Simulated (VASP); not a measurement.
# Ga16HO24 (a cell with a defect) in VASP: notebook

Ga16HO24 (a cell with a defect) is run at these levels: PBE; tasks: single point.

All numbers are computed with VASP 6.6.1; they aren't measurements. Logs are shortened: lines on timing, memory, paths and dates and some standing lists are left out, and cuts for length are marked.

### Step 1. The cell of the first run

The cell holds a defect, 41 atoms: a = 5.399 Å, b = 10.798 Å, c = 10.798 Å, α = 55.86°, β = 55.86°, γ = 55.86°.

### Step 2. Single point, PBE, collinear spin

INCAR reads:

```
  PREC = Accurate
  ENCUT = 520
  EDIFF = 1E-7
  ISMEAR = -1
  SIGMA = 0.01
  LREAL = Auto
  LASPH = True
  NELM = 150
  ALGO = Normal
  ISIF = 2
  LWAVE = False
  LCHARG = False
  ISPIN = 2
  MAGMOM = 0.01 0.01 0.01 0.01 0.01 0.01 0.01 0.01 0.01 0.01 0.01 0.01 0.01 0.01 0.01 0.01 0.01 0.01 0.01 0.01 0.01 0.01 0.01 0.01 0.01 0.01 0.01 0.01 0.01 0.01 0.01 0.01 0.01 0.01 0.01 0.01 0.01 0.01 0.01 0.01 0
  LORBIT = 11
  NUPDOWN = 1.0
  GGA = PE
  NBANDS = 206
```

KPOINTS reads:

```
regular mesh
0
Gamma
  1 1 1
```

POSCAR reads:

```
Ga16HO24
1.0
    2.5289754500      1.4601046700      4.5413080100
   -5.0579508900      2.9202093400      9.0826160100
    0.0000000000     -5.8404185800      9.0826160400
Ga O H
16 24 1
Direct
    0.8553477430      0.4266246332      0.4254007549
    0.6357655171      0.3231418059      0.3196239952
    0.1319937509      0.0639476267      0.0793267028
    0.3537793433      0.1936871858      0.1522111794
    0.8527925377      0.4316768666      0.9257496035
    0.6473785408      0.3314424108      0.8091881754
    0.1362164901      0.0763580287      0.5912365209
    0.3622021489      0.1774420832      0.6863095552
    0.8647723282      0.9181235818      0.4360340169
    0.6520292183      0.8178266210      0.3163177122
    0.1408048478      0.5696306797      0.0735480927
    0.3548400224      0.6730412729      0.1812745047
    0.8497886764      0.9272450054      0.9324912017
    0.6405936158      0.8223590182      0.8244373498
    0.1447890745      0.5687746040      0.5742391695
    0.3513440511      0.6806836513      0.6809037386
    0.7522116929      0.2169730249      0.0368946945
    0.3869764409      0.0339048208      0.3843057227
    0.0457709201      0.3693631223      0.2271008415
    0.2459435881      0.2855099482      0.4668941381
    0.9374888695      0.1254040123      0.2768736217
    0.5489622194      0.4786863353      0.1197261117
    0.7523101531      0.2126222519      0.5424547933
    0.4457567905      0.0189586617      0.8853745261
    0.0495200874      0.3722784436      0.7287709675
    0.2555958495      0.2896091046      0.9569291703
    0.9489327122      0.1292083587      0.7802679685
    0.5528939087      0.4840310187      0.6153075898
    0.7441574792      0.7143325576      0.0391046316
    0.4460261349      0.5188975145      0.3811809343
    0.0342773608      0.8689785052      0.2376697257
    0.2593365067      0.7851216323      0.4643316110
    0.9506157765      0.6263672839      0.2708771821
    0.5424328064      0.9812480110      0.1231869378
    0.7469207018      0.7200313323      0.5364560063
    0.4477025723      0.5219737937      0.8792625552
    0.0472620445      0.8721849314      0.7328235222
    0.2452202125      0.7866272299      0.9680755384
    0.9478291337      0.6322593239      0.7698522402
    0.5526312044      0.9801290793      0.6200171177
    0.1811622587      0.0455714003      0.3961217603
```

Potentials or basis: VASP PAW PBE potentials, release 64 (Ga_d, O, H).

Started as:

```bash
> cat potpaw_PBE.64/Ga_d/POTCAR potpaw_PBE.64/O/POTCAR potpaw_PBE.64/H/POTCAR > POTCAR
> mpirun -np 1 vasp_gam > vasp.out
```

OUTCAR:

```text
PREC = Accurate
   ENCUT = 520
   EDIFF = 1E-7
   ISMEAR = -1
   LREAL = Auto
   LASPH = True
   NELM = 150
   ISIF = 2
   ISPIN = 2
   LORBIT = 11
   NUPDOWN = 1.0
   GGA = PE

 ion  position               nearest neighbor table
   1  0.855  0.427  0.425-  20 1.91  28 1.95  33 1.99  30 2.07  19 2.08  23 2.15   2 2.90
   2  0.636  0.323  0.320-  20 1.90  21 1.95  22 1.97  30 2.08  19 2.08  23 2.29   1 2.90
   3  0.132  0.064  0.079-  17 1.88  24 1.93  31 1.96  21 2.09  34 2.10  26 2.31   4 2.86
   4  0.354  0.194  0.152-  17 1.87  19 1.92  26 2.00  34 2.06  18 2.14  21 2.18   3 2.86   6 2.88

   5  0.853  0.432  0.926-  26 1.92  22 1.93  39 1.99  36 2.07  25 2.07  17 2.16   6 2.90
   6  0.647  0.331  0.809-  26 1.92  27 1.93  28 1.93  25 2.05  36 2.08  17 2.29   4 2.88   5 2.90
[... 10 lines left out ...]
  14  0.641  0.822  0.824-  38 1.91  39 1.94  40 2.01  24 2.08  37 2.09  29 2.18  13 2.88
  15  0.145  0.569  0.574-  35 1.94  30 1.94  25 1.96  28 2.07  39 2.09  32 2.22
  16  0.351  0.681  0.681-  35 1.93  37 1.93  36 1.98  39 2.08  28 2.10  32 2.17
  17  0.752  0.217  0.037-   4 1.87   3 1.88   5 2.16   6 2.29
  18  0.387  0.034  0.384-  41 0.98   7 2.02   4 2.14  10 2.24   9 2.40
  19  0.046  0.369  0.227-   4 1.92  11 1.99   1 2.08   2 2.08
  20  0.246  0.286  0.467-   2 1.90   1 1.91   7 2.11   8 2.26
  21  0.937  0.125  0.277-   2 1.95   9 2.01   3 2.09   4 2.18
  22  0.549  0.479  0.120-   5 1.93   2 1.97  12 2.06  11 2.08
  23  0.752  0.213  0.542-   8 1.89   7 1.92   1 2.15   2 2.29
  24  0.446  0.019  0.885-   3 1.93   8 1.96  13 2.06  14 2.08
[... 14 lines left out ...]
  39  0.948  0.632  0.770-  14 1.94   5 1.99  16 2.08  15 2.09
  40  0.553  0.980  0.620-   9 1.92   7 2.01  14 2.01   8 2.13
  41  0.181  0.046  0.396-  18 0.98

  LATTYP: Found a base centered monoclinic cell.
 ALAT       =    14.7964817495
 B/A-ratio  =     0.6836693984
 C/A-ratio  =     0.3648959286
 COS(beta)  =    -0.0893299994

  Lattice vectors:

 A1 = (   7.5869263400,  -1.4601046700,  -4.5413080000)
 A2 = (   2.5289754500,   7.3005232500,  -4.5413080300)
 A3 = (   2.5289754500,   1.4601046700,   4.5413080100)

Analysis of symmetry for initial positions (statically):
=====================================================================
 Subroutine PRICEL returns:
 Original cell was already a primitive cell.

 Routine SETGRP: Setting up the symmetry group for a
 base centered monoclinic supercell.

 Subroutine GETGRP returns: Found  1 space group operations
 (whereof  1 operations were pure point group operations)
 out of a pool of  4 trial point group operations.

The static configuration has the point symmetry C_1 .

Analysis of symmetry for dynamics (positions and initial velocities):
=====================================================================
 Subroutine PRICEL returns:
 Original cell was already a primitive cell.

 Routine SETGRP: Setting up the symmetry group for a
 base centered monoclinic supercell.

 Subroutine GETGRP returns: Found  1 space group operations
 (whereof  1 operations were pure point group operations)
 out of a pool of  4 trial point group operations.

The dynamic configuration has the point symmetry C_1 .

Analysis of structural, dynamic, and magnetic symmetry:
=====================================================================
 Subroutine PRICEL returns:
 Original cell was already a primitive cell.

 Routine SETGRP: Setting up the symmetry group for a
 base centered monoclinic supercell.

 Subroutine GETGRP returns: Found  1 space group operations
 (whereof  1 operations were pure point group operations)
 out of a pool of  4 trial point group operations.

The overall configuration has the point symmetry C_1 .

 Subroutine INISYM returns: Found  1 space group operations
 (whereof  1 operations are pure point group operations),
 and found     1 'primitive' translations

----------------------------------------------------------------------------------------

                                     Primitive cell

  volume of cell :     402.4582

  direct lattice vectors                    reciprocal lattice vectors
     2.528975450  1.460104670  4.541308010     0.197708523  0.114147069  0.073400291
    -5.057950890  2.920209340  9.082616010    -0.098854261  0.057073535  0.036700146
     0.000000000 -5.840418580  9.082616040    -0.000000000 -0.114147069  0.036700146

  length of vectors
[... 124 lines left out ...]
   NGX,Y,Z   is equivalent  to a cutoff of  12.32, 12.32, 12.32 a.u.
   NGXF,Y,Z  is equivalent  to a cutoff of  24.63, 24.63, 24.63 a.u.
 SYSTEM =  unknown system
   PREC   = accura    normal or accurate (medium, high low for compatibility)
   ISTART =      0    job   : 0-new  1-cont  2-samecut
   ICHARG =      2    charge: 1-file 2-atom 10-const
   ISPIN  =      2    spin polarized calculation?
   LNONCOLLINEAR =      F non collinear calculations
   LSORBIT =      F    spin-orbit coupling
[... 21 lines left out ...]
   IMIX   =      4    mixing-type and parameters
     AMIX     =   0.40;   BMIX     =  1.00
     AMIX_MAG =   1.60;   BMIX_MAG =  1.00
  volume/ion in A,a.u.               =       9.82        66.24
  Fermi-wavevector in a.u.,A,eV,Ry     =   1.567086  2.961363 33.412619  2.455758
  Thomas-Fermi vector in A             =   2.669318
   LORBIT       =     11    0 simple, 1 ext, 2 COOP (PROOUT), +10 PAW based schemes
   GGA     = PE    functional components
   LHFCALC =     F    Hartree Fock is set to
   AEXX    =    0.0000 exact exchange contribution
   IVDW    =     0    specifies the selected vdW correction
   LEPSILON=     F    determine dielectric tensor
   LRPA    =     F    only Hartree local field effects (RPA)
 spin polarized calculation
  energy-cutoff  :      520.00
  volume of cell :      402.46
 maximum number of plane-waves:      5405
   NGX = 21   NGY = 41   NGZ = 41

 number of electron     352.9999973 magnetization       1.0000016

 Free energy of the ion-electron system (eV)
  ---------------------------------------------------
  ext. energy  EPLUGINS =         0.00000000
  ---------------------------------------------------
  free energy    TOTEN  =      -237.59046630 eV

  energy without entropy =     -237.59046630  energy(sigma->0) =     -237.59046630

 E-fermi :   4.3853     XC(G=0): -11.9935

 val. band max:        6.4558223353   @ k =   0.0000   0.0000   0.0000
 cond. band min:       6.5246566914   @ k =   0.0000   0.0000   0.0000
 fundamental gap:      0.0688343561
 Fermi energy:         6.7790136706

 spin component 1

 k-point     1 :       0.0000    0.0000    0.0000
  band No.  band energies     occupation
      1     -15.1998      1.00000
      2     -14.3758      1.00000
      3     -13.7613      1.00000
      4     -13.6855      1.00000
      5     -13.6213      1.00000
      6     -13.6173      1.00000
[... 180 lines left out ...]
    187      10.6649      0.00000
    188      10.7548      0.00000
 Fermi energy:         4.3852788897

 spin component 2

 k-point     1 :       0.0000    0.0000    0.0000
  band No.  band energies     occupation
      1     -15.1755      1.00000
      2     -14.3503      1.00000
      3     -13.7358      1.00000
      4     -13.6608      1.00000
      5     -13.5967      1.00000
      6     -13.5922      1.00000
[... 180 lines left out ...]
    187      10.7190      0.00000
    188      10.8074      0.00000
 [bands above 188 left out]

------------------------ aborting loop because EDIFF is reached ----------------------------------------

  FORCE on cell =-STRESS in cart. coord.  units (eV):
  Direction    XX          YY          ZZ          XY          YZ          ZX
  --------------------------------------------------------------------------------------
  -------------------------------------------------------------------------------------
  Total       15.4386084     21.9035934     12.7475184     -6.0137376     -2.7376142     -1.4522311
  in kB       61.4607612     87.1977245     50.7475911    -23.9405573    -10.8983821     -5.7813001
  external PRESSURE =      66.4686923 kB  Pullay stress =       0.0000000 kB

 VOLUME and BASIS-vectors are now :
 -----------------------------------------------------------------------------
  energy-cutoff  :      520.00
  volume of cell :      402.46
      direct lattice vectors                 reciprocal lattice vectors
     2.528975450  1.460104670  4.541308010     0.197708523  0.114147069  0.073400291
    -5.057950890  2.920209340  9.082616010    -0.098854261  0.057073535  0.036700146
     0.000000000 -5.840418580  9.082616040    -0.000000000 -0.114147069  0.036700146

 POSITION                                       TOTAL-FORCE (eV/Angst)
 -----------------------------------------------------------------------------------
      0.00531      0.01021     11.62302        -0.018924      0.008244      0.016873
     -0.02660      0.00519      8.72520        -0.004587     -0.018527      0.018770
      0.01037     -0.08384      1.90073        -0.010304      0.043299      0.061585
     -0.08496      0.19319      4.74828         0.040288     -0.065647      0.136595
     -0.02671     -2.90101     16.20178         0.015952     -0.014658      0.036797
     -0.03922     -2.81288     13.29986         0.005284     -0.059796      0.016770
[... 33 lines left out ...]
     -3.55985      0.04792     17.04318         0.001188      0.028023     -0.020580
      0.22766     -1.91592      4.83444         0.066685     -0.372318     -0.505066
 -----------------------------------------------------------------------------------
    total drift:                               -0.013391      0.001767      0.008162

  FREE ENERGIE OF THE ION-ELECTRON SYSTEM (eV)
  ---------------------------------------------------
  free  energy   TOTEN  =      -237.5904662953 eV

  energy  without entropy=     -237.5904662953  energy(sigma->0) =     -237.59046630

 total charge

# of ion       s       p       d       tot
------------------------------------------
    1        0.683   0.697  10.229  11.609
    2        0.688   0.692  10.218  11.599
    3        0.694   0.701  10.221  11.616
    4        0.696   0.719  10.238  11.653
    5        0.680   0.694  10.227  11.601
    6        0.692   0.711  10.232  11.634
[... 33 lines left out ...]
   40        1.564   3.488   0.000   5.052
   41        0.598   0.135   0.000   0.733
--------------------------------------------------
tot         49.106  95.387 163.617 308.110

 magnetization (x)

# of ion       s       p       d       tot
------------------------------------------
    1        0.031   0.002   0.000   0.033
    2        0.032   0.002   0.000   0.034
    3        0.034   0.002   0.000   0.036
    4        0.031   0.002   0.000   0.033
    5        0.030   0.001   0.000   0.032
    6        0.031   0.002   0.000   0.032
[... 33 lines left out ...]
   40        0.013  -0.002   0.000   0.011
   41        0.001   0.001   0.000   0.001
--------------------------------------------------
tot          0.802  -0.009   0.002   0.795
```

Run time: 11 min. Hardware: 1 thread of Intel Xeon Platinum 8488C (Sapphire Rapids), shared host; peak memory 0.78 GiB.

What came out:

| Property | Result |
| --- | --- |
| Free energy | -237.5905 eV |
| Pressure | 6.6 GPa |
| Largest force | 0.631 eV/Å |
| Net moment | 1.00 μB per cell |
| Site moments | Ga +0.03, +0.04 (each value once); O +0.01; H +0.00 μB |
| Valence electrons inside the program's atomic spheres | Ga 11.61, 11.60, 11.62, 11.65, 11.63, 11.66, 11.59 (each value once); O 5.07, 5.14, 5.06, 5.04, 5.05, 5.08 (each value once); H 0.73 |

Forces on the atoms (eV/Å):
```
Ga  -0.019  0.008  0.017
Ga  -0.005 -0.019  0.019
Ga  -0.010  0.043  0.062
Ga   0.040 -0.066  0.137
Ga   0.016 -0.015  0.037
Ga   0.005 -0.060  0.017
Ga  -0.014  0.079  0.008
Ga  -0.012  0.007  0.009
Ga   0.025 -0.025 -0.042
Ga   0.022  0.027 -0.008
Ga  -0.016  0.021 -0.003
Ga  -0.004  0.017  0.022
Ga   0.003  0.036  0.018
Ga   0.000  0.015 -0.004
Ga   0.018 -0.009  0.000
Ga  -0.001  0.014  0.022
O    0.010  0.019  0.014
O   -0.031  0.125 -0.008
O   -0.040  0.006  0.019
O   -0.006  0.005  0.033
O    0.002 -0.029  0.012
O    0.000  0.000  0.008
O   -0.029  0.024 -0.037
O   -0.004  0.016 -0.001
O    0.011 -0.006  0.020
O    0.009 -0.063  0.026
O   -0.010  0.006  0.015
O   -0.001 -0.001  0.011
O   -0.003  0.032  0.009
O   -0.018 -0.003  0.016
O    0.000  0.014  0.012
O    0.010  0.015  0.044
O   -0.001  0.011  0.010
O   -0.001  0.015  0.007
O    0.002  0.017 -0.003
O   -0.008  0.007  0.011
O   -0.009  0.049 -0.002
O   -0.001  0.001 -0.007
O   -0.001  0.010  0.010
O    0.001  0.028 -0.021
H    0.067 -0.372 -0.505
```

Caveat: the k points lie up to 1.17 Å⁻¹ apart; the total moment is fixed, so each spin has its own Fermi level.

### Step 3. Single point, PBE, collinear spin

INCAR reads:

```
ALGO = Normal
EDIFF = 1E-6
ENCUT = 520
GGA = PE
ISIF = 2
ISMEAR = -1
ISPIN = 2
LASPH = True
LCHARG = True
LELF = True
LORBIT = 11
LREAL = Auto
LVHAR = True
LWAVE = False
MAGMOM = 0.01 0.01 0.01 0.01 0.01 0.01 0.01 0.01 0.01 0.01 0.01 0.01 0.01 0.01 0.01 0.01 0.01 0.01 0.01 0.01 0.01 0.01 0.01 0.01 0.01 0.01 0.01 0.01 0.01 0.01 0.01 0.01 0.01 0.01 0.01 0.01 0.01 0.01 0.01 0.01 0
NBANDS = 206
NELM = 150
NUPDOWN = 1.0
PREC = Accurate
SIGMA = 0.01
```

KPOINTS reads:

```
k-points
0
Gamma
  1 1 1
```

POSCAR reads:

```
Ga16HO24
1.0
    2.5289754500      1.4601046700      4.5413080100
   -5.0579508900      2.9202093400      9.0826160100
    0.0000000000     -5.8404185800      9.0826160400
Ga O H
16 24 1
Direct
    0.8573513447      0.4255192566      0.4257980786
    0.6345911833      0.3244745864      0.3176063912
    0.1206210324      0.0607166096      0.0794866904
    0.3473797052      0.2002027636      0.1317684168
    0.8479473429      0.4346956032      0.9221399052
    0.6540124156      0.3347520330      0.8009272848
    0.1308831212      0.0679133127      0.6012353564
    0.3645503959      0.1782237552      0.6845758322
    0.8576064566      0.9295425711      0.4339105247
    0.6431172976      0.8195907685      0.3215374311
    0.1405033257      0.5694453197      0.0747878080
    0.3514236310      0.6737293045      0.1821204898
    0.8448661961      0.9255182524      0.9373831770
    0.6394038730      0.8222841202      0.8258506274
    0.1420722596      0.5747369478      0.5698244958
    0.3489274638      0.6814261476      0.6807655249
    0.7457162732      0.2190428835      0.0364578128
    0.4101249701      0.0164815718      0.4036044663
    0.0541574252      0.3641302256      0.2262985053
    0.2494377446      0.2838016746      0.4658850182
    0.9425391782      0.1294347171      0.2709088919
    0.5497548716      0.4795834571      0.1181558713
    0.7562420154      0.2128082132      0.5440673449
    0.4441816456      0.0197248805      0.8865608525
    0.0486679107      0.3749217801      0.7242594464
    0.2584781290      0.2943723407      0.9441458530
    0.9479001392      0.1281722965      0.7831334851
    0.5520027686      0.4873197672      0.6120341388
    0.7428994393      0.7137355665      0.0411022266
    0.4490225188      0.5176493373      0.3799901113
    0.0332962208      0.8677599724      0.2381512086
    0.2507838436      0.7848736119      0.4641826397
    0.9474247772      0.6270841832      0.2716987504
    0.5385746568      0.9820603626      0.1252114390
    0.7410938739      0.7220750641      0.5369015816
    0.4452355178      0.5225789557      0.8791635969
    0.0439080592      0.8687742327      0.7389781968
    0.2435660363      0.7870164446      0.9695602467
    0.9456402022      0.6333821592      0.7694875138
    0.5525748752      0.9810758154      0.6249997094
    0.2451325900      0.1148256111      0.3628654406
```

Potentials or basis: VASP PAW PBE potentials, release 64 (Ga_d, O, H).

Started as:

```bash
> cat potpaw_PBE.64/Ga_d/POTCAR potpaw_PBE.64/O/POTCAR potpaw_PBE.64/H/POTCAR > POTCAR
> mpirun -np 1 vasp_gam > vasp.out
```

Run time: 12 min. Hardware: 1 thread of Intel Xeon Platinum 8488C (Sapphire Rapids), shared host; peak memory 0.78 GiB.

The run converged. Its results:

```
Free energy                                           : -237.0518 eV
Pressure                                              : 7.2 GPa
Largest force                                         : 0.094 eV/Å
Net moment                                            : 1.00 μB per cell
Site moments                                          : Ga +0.03, +0.04 (each value once); O +0.01; H +0.00 μB
Valence electrons inside the program's atomic spheres : Ga 11.61, 11.64, 11.73, 11.66, 11.70, 11.60, 11.59, 11.62 (each value once); O 5.07, 5.14, 5.04, 5.06, 5.08, 5.05 (each value once); H 0.74
```

Forces in eV/Å, atoms in the order of the input:
```
Ga  -0.012 -0.001  0.007
Ga   0.007 -0.016  0.012
Ga  -0.001  0.015  0.001
Ga   0.006 -0.018  0.015
Ga   0.008  0.002  0.021
Ga   0.001 -0.018 -0.004
Ga   0.001 -0.007 -0.006
Ga  -0.002  0.009  0.008
Ga  -0.003 -0.010 -0.009
Ga  -0.014 -0.015 -0.008
Ga  -0.010  0.009 -0.008
Ga  -0.003  0.008  0.015
Ga  -0.001 -0.002  0.008
Ga   0.010 -0.010 -0.013
Ga   0.000  0.010 -0.004
Ga  -0.002  0.014  0.002
O   -0.004  0.023  0.010
O    0.087  0.005 -0.005
O    0.004 -0.011  0.010
O    0.005 -0.023 -0.004
O    0.008  0.000  0.003
O    0.005  0.008 -0.001
O    0.001  0.025 -0.011
O   -0.002 -0.002 -0.001
O    0.007 -0.001  0.004
O   -0.018  0.001 -0.042
O   -0.008 -0.013  0.012
O   -0.007  0.009 -0.003
O   -0.012 -0.003 -0.010
O    0.001 -0.001  0.004
O    0.008  0.002  0.003
O    0.022  0.007  0.019
O   -0.002 -0.010  0.001
O    0.005 -0.011  0.001
O   -0.017  0.000 -0.013
O   -0.004  0.000 -0.001
O    0.002  0.008 -0.006
O    0.018 -0.008  0.010
O   -0.002 -0.010  0.002
O    0.003 -0.002  0.008
H   -0.082  0.036 -0.026
```

Stress tensor (GPa, compression positive):
```
 5.36 -2.83 -0.41
-2.83 10.69 -2.32
-0.41 -2.32  5.67
```

Caveat: the k points lie up to 1.17 Å⁻¹ apart; the total moment is fixed, so each spin has its own Fermi level.
